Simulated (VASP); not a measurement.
# Na3Y4S8 (a cell with a defect) in VASP: further runs

One crystal, Na3Y4S8 (a cell with a defect), is run at these levels: PBE; tasks: single point.

Program: VASP 6.6.1. These are calculated values, not measurements. Logs are shortened: lines on timing, memory, paths and dates and some standing lists are left out, and cuts for length are marked.

## Step 1: The crystal as given

The cell holds a defect, 15 atoms: a = 7.924 Å, b = 7.924 Å, c = 7.009 Å, α = 73.58°, β = 106.42°, γ = 120.00°.

## Step 2: Single point, PBE

File INCAR:

```
  PREC = Accurate
  ENCUT = 520
  EDIFF = 1E-6
  ISMEAR = -1
  SIGMA = 0.05
  LREAL = Auto
  LASPH = True
  NELM = 80
  ALGO = Fast
  ISIF = 2
  LWAVE = False
  LCHARG = True
  GGA = PE
  LELF = True
  LVHAR = True
  NBANDS = 70
```

File KPOINTS:

```
regular mesh
0
Gamma
  2 2 2
```

File POSCAR:

```
Na3Y4S8
1.0
    7.9239695500      0.0000005800      0.0000002000
   -3.9619852700      6.8623586400     -0.0000001000
   -1.9809926400      1.1437263400      6.6249779500
Y Na S
4 3 8
Direct
    0.2469603628      0.2519278912      0.4913424619
    0.2468648583      0.7464687236      0.5006003115
    0.7524053217      0.2519952501      0.5005845906
    0.7523360419      0.7465412108      0.5098754969
   -0.0003739902     -0.0008085477      0.0006203794
    0.4996580122     -0.0007734991      0.0006004397
    0.4996212808      0.4992043250      0.0005924473
    0.1223085979      0.3765420206      0.7245689041
    0.3790322301      0.1198217989      0.2689897158
    0.1260717898      0.8845061398      0.7261156338
    0.3849158720      0.6256627143      0.2751076304
    0.6143881024      0.3728095309      0.7261211963
    0.8732122493      0.1139748042      0.2750872306
    0.6202347497      0.8786353178      0.7322092240
    0.8769500351      0.6219317526      0.2766350168
```

Potentials or basis: VASP PAW PBE potentials, release 64 (Y_sv, Na_pv, S).

The run is started by

```bash
$ cat potpaw_PBE.64/Y_sv/POTCAR potpaw_PBE.64/Na_pv/POTCAR potpaw_PBE.64/S/POTCAR > POTCAR
$ mpirun -np 1 vasp_std > vasp.out
```

OUTCAR:

```text
PREC = Accurate
   ENCUT = 520
   EDIFF = 1E-6
   ISMEAR = -1
   LREAL = Auto
   LASPH = True
   NELM = 80
   ISIF = 2
   GGA = PE

 ion  position               nearest neighbor table
   1  0.247  0.252  0.491-   8 2.72  11 2.72  13 2.72  10 2.74  12 2.74   9 2.75   3 3.94   2 3.94
                             4 3.96   4 3.96   2 3.99   3 3.99
   2  0.247  0.746  0.501-  15 2.72   8 2.72  10 2.74  11 2.74   9 2.76  14 2.76   3 3.92   4 3.94
                             1 3.94   1 3.99   4 3.99   3 4.01
   3  0.752  0.252  0.501-   8 2.72  15 2.72  13 2.74  12 2.74   9 2.76  14 2.76   2 3.92   1 3.94
                             4 3.94   4 3.99   1 3.99   2 4.01
   4  0.752  0.747  0.510-  15 2.72  12 2.72  10 2.72  11 2.74  13 2.74  14 2.75   2 3.94   3 3.94
                             1 3.96   1 3.96   3 3.99   2 3.99
   5  1.000  0.999  0.001-
   6  0.500  0.999  0.001-
   7  0.500  0.499  0.001-
   8  0.122  0.377  0.725-   3 2.72   2 2.72   1 2.72
   9  0.379  0.120  0.269-   1 2.75   2 2.76   3 2.76
  10  0.126  0.885  0.726-   4 2.72   2 2.74   1 2.74
  11  0.385  0.626  0.275-   1 2.72   2 2.74   4 2.74
  12  0.614  0.373  0.726-   4 2.72   3 2.74   1 2.74
  13  0.873  0.114  0.275-   1 2.72   3 2.74   4 2.74
  14  0.620  0.879  0.732-   4 2.75   3 2.76   2 2.76
  15  0.877  0.622  0.277-   2 2.72   3 2.72   4 2.72

  LATTYP: Found a base centered monoclinic cell.
 ALAT       =    13.7247178524
 B/A-ratio  =     0.5773502698
 C/A-ratio  =     0.5106672650
 COS(beta)  =    -0.3263703749

  Lattice vectors:

 A1 = (   3.9619852700,  -6.8623586400,   0.0000001000)
 A2 = (   7.9239695500,   0.0000005800,   0.0000002000)
 A3 = (  -1.9809926400,   1.1437263400,   6.6249779500)

Analysis of symmetry for initial positions (statically):
=====================================================================
 Subroutine PRICEL returns:
 Original cell was already a primitive cell.

 Routine SETGRP: Setting up the symmetry group for a
 base centered monoclinic supercell.

 Subroutine GETGRP returns: Found  1 space group operations
 (whereof  1 operations were pure point group operations)
 out of a pool of  4 trial point group operations.

The static configuration has the point symmetry C_1 .

Analysis of symmetry for dynamics (positions and initial velocities):
=====================================================================
 Subroutine PRICEL returns:
 Original cell was already a primitive cell.

 Routine SETGRP: Setting up the symmetry group for a
 base centered monoclinic supercell.

[... 132 lines left out ...]
     AMIX     =   0.40;   BMIX     =  1.00
     AMIX_MAG =   1.60;   BMIX_MAG =  1.00
  volume/ion in A,a.u.               =      24.02       162.07
  Fermi-wavevector in a.u.,A,eV,Ry     =   1.112331  2.102001 16.834224  1.237281
  Thomas-Fermi vector in A             =   2.248904
   LORBIT       =      0    0 simple, 1 ext, 2 COOP (PROOUT), +10 PAW based schemes
   GGA     = PE    functional components
   LHFCALC =     F    Hartree Fock is set to
   AEXX    =    0.0000 exact exchange contribution
   IVDW    =     0    specifies the selected vdW correction
   LEPSILON=     F    determine dielectric tensor
   LRPA    =     F    only Hartree local field effects (RPA)
 non-spin polarized calculation
 RMM-DIIS sequential band-by-band and
  energy-cutoff  :      520.00
  volume of cell :      360.25
 maximum number of plane-waves:      9712
 NGX is ok and might be reduce to    60
   NGX = 29   NGY = 29   NGZ = 27

 number of electron     113.0000022 magnetization

 Free energy of the ion-electron system (eV)
  ---------------------------------------------------
  ext. energy  EPLUGINS =         0.00000000
  ---------------------------------------------------
  free energy    TOTEN  =       -89.13416640 eV

  energy without entropy =      -89.08392450  energy(sigma->0) =      -89.10904545

 E-fermi :   1.7372     XC(G=0):  -8.9125

 val. band max:        1.6553567516   @ k =   0.5000   0.5000   0.0000
 cond. band min:       1.7453616836   @ k =   0.0000   0.0000   0.0000
 fundamental gap:      0.0900049320
 Fermi energy:         1.7371676532

 k-point     1 :       0.0000    0.0000    0.0000
  band No.  band energies     occupation
      1     -39.5671      2.00000
      2     -39.5597      2.00000
      3     -39.4261      2.00000
      4     -39.4194      2.00000
      5     -20.5072      2.00000
      6     -20.4975      2.00000
[... 557 lines left out ...]
     67       6.5610      0.00000
     68       6.5781      0.00000
 [bands above 68 left out]

------------------------ aborting loop because EDIFF is reached ----------------------------------------

  FORCE on cell =-STRESS in cart. coord.  units (eV):
  Direction    XX          YY          ZZ          XY          YZ          ZX
  --------------------------------------------------------------------------------------
  -------------------------------------------------------------------------------------
  Total        1.2914066      1.4040988      2.1939317      0.0988424      0.0272346     -0.0436690
  in kB        5.7434510      6.2446427      9.7573755      0.4395957      0.1211242     -0.1942153
  external PRESSURE =       7.2484897 kB  Pullay stress =       0.0000000 kB

 VOLUME and BASIS-vectors are now :
 -----------------------------------------------------------------------------
  energy-cutoff  :      520.00
  volume of cell :      360.25
      direct lattice vectors                 reciprocal lattice vectors
     7.923969550  0.000000580  0.000000200     0.126199368  0.072861252  0.025157320
    -3.961985270  6.862358640 -0.000000100    -0.000000010  0.145722486 -0.025157316
    -1.980992640  1.143726340  6.624977950    -0.000000004 -0.000000000  0.150943897

 POSITION                                       TOTAL-FORCE (eV/Angst)
 -----------------------------------------------------------------------------------
     -0.01457      2.29078      3.25513         0.000052     -0.000664      0.006137
     -1.99303      5.69509      3.31647         0.001904      0.002334      0.000320
      3.97198      2.30181      3.31636        -0.001886     -0.002197      0.000350
      1.99364      5.70619      3.37791        -0.000709      0.000512     -0.005150
      3.96100      6.85752      0.00411        -0.000076      0.000563     -0.000205
     -0.00084      6.85774      0.00398        -0.000204      0.000214      0.000113
      1.97997      3.42640      0.00393        -0.000078      0.000462      0.000177
     -1.95805      3.41268      4.80025        -0.001836      0.000241     -0.004714
      1.99584      1.12991      1.78205         0.000816     -0.000151      0.002643
     -3.94384      6.90028      4.81050        -0.000253      0.001347     -0.006183
      0.02621      4.60817      1.82258         0.000912      0.001108      0.004523
      1.95289      3.38884      4.81054         0.000025     -0.000700     -0.005384
      5.92279      1.09676      1.82245        -0.000006     -0.001024      0.005484
     -0.01692      6.86696      4.85087        -0.000833      0.000394     -0.002334
      3.93683      4.58431      1.83270         0.002169     -0.002439      0.004222
 -----------------------------------------------------------------------------------
    total drift:                               -0.001447     -0.001261     -0.004367

  FREE ENERGIE OF THE ION-ELECTRON SYSTEM (eV)
  ---------------------------------------------------
  free  energy   TOTEN  =       -89.1341664029 eV

  energy  without entropy=      -89.0839245019  energy(sigma->0) =      -89.10904545
```

It took 8 min on 1 thread of Intel Xeon Platinum 8488C (Sapphire Rapids), shared host; peak memory 0.5 GiB.

Results:

- Free energy: -89.1342 eV
- Pressure: 0.7 GPa
- Largest force: 0.006 eV/Å
- Band gap on the k mesh: none (metal or under the smearing width)

Forces on the atoms (eV/Å):
```
Y    0.000 -0.001  0.006
Y    0.002  0.002  0.000
Y   -0.002 -0.002  0.000
Y   -0.001  0.001 -0.005
Na   0.000  0.001  0.000
Na   0.000  0.000  0.000
Na   0.000  0.000  0.000
S   -0.002  0.000 -0.005
S    0.001  0.000  0.003
S    0.000  0.001 -0.006
S    0.001  0.001  0.005
S    0.000 -0.001 -0.005
S    0.000 -0.001  0.005
S   -0.001  0.000 -0.002
S    0.002 -0.002  0.004
```

Stress tensor (GPa, compression positive):
```
 0.57  0.04 -0.02
 0.04  0.62  0.01
-0.02  0.01  0.98
```

Levels at points of the mesh, in eV from the Fermi level:
```
           k point  band 55  band 56  band 57  band 58  band 59  band 60
(0.00, 0.00, 0.00)     0.01     0.11     0.12     2.51     2.91     2.95
(0.50, 0.00, 0.00)    -0.32    -0.18    -0.14     3.25     3.27     3.83
(0.00, 0.50, 0.00)    -0.32    -0.18    -0.14     3.25     3.27     3.83
(0.50, 0.50, 0.00)    -0.27    -0.24    -0.08     3.13     3.31     4.03
(0.00, 0.00, 0.50)    -0.56     0.02     0.03     2.50     2.54     2.92
(0.50, 0.00, 0.50)    -0.42    -0.37    -0.26     3.02     3.06     3.82
(0.00, 0.50, 0.50)    -0.42    -0.37    -0.26     3.02     3.06     3.82
(0.50, 0.50, 0.50)    -0.36    -0.34    -0.21     2.94     3.18     3.68
```

Caveat: the k mesh is coarse (spacing up to 0.47 Å⁻¹), so the values aren't converged.

## Step 3: Single point, PBE

File INCAR:

```
SYSTEM = Na3Y4S8
PREC = Accurate ; ENCUT = 520
EDIFF = 1E-6 ; ISMEAR = -1
SIGMA = 0.05 ; LREAL = Auto
LASPH = .TRUE. ; NELM = 100
ALGO = Fast ; ISIF = 2
LWAVE = .FALSE. ; LCHARG = .FALSE.
GGA = PE ; NBANDS = 70
```

File KPOINTS:

```
Automatic mesh
0
G
  2 2 2
  0 0 0
```

File POSCAR:

```
Na3Y4S8
1.0
    7.9239695500      0.0000005800      0.0000002000
   -3.9619852700      6.8623586400     -0.0000001000
   -1.9809926400      1.1437263400      6.6249779500
Y Na S
4 3 8
Direct
    0.2417482800      0.2531347310      0.4808462762
    0.2540541319      0.7469795438      0.5156411160
    0.7567107653      0.2495247136      0.5045328300
    0.7480019982      0.7483458357      0.5016191677
    0.0081235856      0.0089115479      0.0033345016
    0.4859759559     -0.0114024831     -0.0024729287
    0.5790013042      0.4968947542      0.0030878494
    0.1260737516      0.3738077668      0.7266860431
    0.3829242441      0.1186089677      0.2710171941
    0.1197087027      0.8876581549      0.7243230243
    0.3803839710      0.6279893960      0.2748037806
    0.6087403867      0.3681454359      0.7108847683
    0.8664899274      0.1149614805      0.2664069000
    0.6276331756      0.8768610005      0.7399435891
    0.8919821127      0.6270864278      0.2890984542
```

Potentials or basis: VASP PAW PBE potentials, release 64 (Y_sv, Na_pv, S).

The run is started by

```bash
$ cat potpaw_PBE.64/Y_sv/POTCAR potpaw_PBE.64/Na_pv/POTCAR potpaw_PBE.64/S/POTCAR > POTCAR
$ mpirun -np 1 vasp_std > vasp.out
```

It took 6.8 min on 1 thread of Intel Xeon Platinum 8488C (Sapphire Rapids), shared host; peak memory 0.49 GiB.

It converged, with:

```yaml
Free_energy: -88.9054 eV
Pressure: 1.2 GPa
Largest_force: 0.573 eV/Å
Band_gap_on_the_k_mesh: none (metal or under the smearing width)
```

Forces on the atoms (eV/Å):
```
Y    0.051  0.011  0.033
Y    0.022 -0.015 -0.049
Y    0.023  0.012 -0.023
Y    0.066 -0.009  0.036
Na   0.016 -0.029 -0.011
Na   0.049  0.026  0.011
Na  -0.572 -0.004  0.004
S    0.034  0.025 -0.002
S    0.023  0.012  0.002
S    0.071 -0.003 -0.012
S    0.078 -0.014 -0.006
S    0.055  0.048  0.087
S    0.064  0.000  0.050
S    0.006 -0.004 -0.038
S    0.015 -0.057 -0.081
```

Stress tensor (GPa, compression positive):
```
 1.02  0.02 -0.03
 0.02  0.89  0.63
-0.03  0.63  1.77
```

Levels at points of the mesh, in eV from the Fermi level:
```
           k point  band 54  band 55  band 56  band 57  band 58  band 59  band 60  band 61
(0.00, 0.00, 0.00)    -0.53    -0.01     0.11     0.11     2.53     2.94     2.97     3.65
(0.50, 0.00, 0.00)    -0.41    -0.31    -0.16    -0.14     3.23     3.31     3.81     3.87
(0.00, 0.50, 0.00)    -0.40    -0.32    -0.16    -0.13     3.25     3.31     3.81     3.83
(0.50, 0.50, 0.00)    -0.45    -0.28    -0.21    -0.08     3.12     3.32     3.98     4.00
(0.00, 0.00, 0.50)    -0.63    -0.54     0.03     0.04     2.53     2.59     2.94     3.69
(0.50, 0.00, 0.50)    -0.47    -0.38    -0.33    -0.27     3.01     3.10     3.78     3.86
(0.00, 0.50, 0.50)    -0.46    -0.43    -0.41    -0.20     3.02     3.11     3.81     3.82
(0.50, 0.50, 0.50)    -0.46    -0.35    -0.33    -0.21     2.95     3.17     3.63     3.66
```

Caveat: the k mesh is coarse (spacing up to 0.47 Å⁻¹), so the values aren't converged.

## Step 4: Single point, PBE

INCAR is that of step 3.

File KPOINTS:

```
regular mesh
0
G
  2 2 2
  0 0 0
```

File POSCAR:

```
Na3Y4S8
1.0
    7.9239695500      0.0000005800      0.0000002000
   -3.9619852700      6.8623586400     -0.0000001000
   -1.9809926400      1.1437263400      6.6249779500
Y Na S
4 3 8
Direct
    0.2377499956      0.2524959480      0.4746678406
    0.2598664820      0.7473522798      0.5255614508
    0.7585712558      0.2469072502      0.5066215915
    0.7438692182      0.7505052439      0.4960762060
    0.0138455535      0.0139204851      0.0047551854
    0.4816088169     -0.0162493660     -0.0035500643
    0.6626286373      0.4975419647      0.0027482231
    0.1254970774      0.3708613944      0.7259883804
    0.3851915448      0.1170025569      0.2718327439
    0.1156178718      0.8872730785      0.7253770657
    0.3760660822      0.6293036465      0.2761975967
    0.6010220374      0.3634767472      0.6958848695
    0.8628761144      0.1170318186      0.2597913309
    0.6334157461      0.8760896156      0.7448770393
    0.9026925095      0.6330626714      0.3036245400
```

The run is started by

```bash
$ cat potpaw_PBE.64/Y_sv/POTCAR potpaw_PBE.64/Na_pv/POTCAR potpaw_PBE.64/S/POTCAR > POTCAR
$ mpirun -np 1 vasp_std > vasp.out
```

Run time: 6.6 min. Hardware: 1 thread of Intel Xeon Platinum 8488C (Sapphire Rapids), shared host; peak memory 0.51 GiB.

The run converged. Its results:

| Property | Result |
| --- | --- |
| Free energy | -88.4109 eV |
| Pressure | 2.1 GPa |
| Largest force | 0.689 eV/Å |
| Band gap on the k mesh | none (metal or under the smearing width) |

Forces on the atoms (eV/Å):
```
Y    0.038  0.015  0.008
Y    0.040 -0.006 -0.005
Y    0.048  0.008 -0.029
Y    0.075 -0.019  0.027
Na   0.023 -0.011 -0.009
Na   0.036  0.006  0.010
Na  -0.689 -0.009  0.018
S    0.047  0.018 -0.005
S    0.042  0.026 -0.010
S    0.056  0.015 -0.021
S    0.053  0.000  0.006
S    0.085  0.016  0.027
S    0.058 -0.002  0.041
S    0.022 -0.029 -0.018
S    0.064 -0.030 -0.042
```

Stress tensor (GPa, compression positive):
```
1.60 0.05 0.03
0.05 1.39 1.64
0.03 1.64 3.29
```

Levels at points of the mesh, in eV from the Fermi level:
```tsv
k point	band 53	band 54	band 55	band 56	band 57	band 58	band 59	band 60	band 61	band 62
(0.00, 0.00, 0.00)	-0.58	-0.53	-0.03	0.10	0.11	2.57	2.95	3.01	3.64	3.66
(0.50, 0.00, 0.00)	-0.60	-0.42	-0.27	-0.15	-0.13	3.20	3.35	3.74	3.86	4.03
(0.00, 0.50, 0.00)	-0.67	-0.40	-0.34	-0.14	-0.13	3.24	3.37	3.72	3.73	4.17
(0.50, 0.50, 0.00)	-0.78	-0.42	-0.31	-0.19	-0.06	3.07	3.34	3.89	3.90	4.28
(0.00, 0.00, 0.50)	-0.65	-0.64	-0.51	0.02	0.03	2.56	2.66	2.96	3.68	3.70
(0.50, 0.00, 0.50)	-0.60	-0.49	-0.35	-0.28	-0.25	2.99	3.12	3.72	3.80	4.01
(0.00, 0.50, 0.50)	-0.67	-0.49	-0.47	-0.41	-0.14	3.03	3.16	3.69	3.76	4.12
(0.50, 0.50, 0.50)	-0.50	-0.45	-0.36	-0.27	-0.21	2.96	3.13	3.53	3.59	3.95
```

Caveat: the k mesh is coarse (spacing up to 0.47 Å⁻¹), so the values aren't converged.

(Part 1 of 2 ends here.)
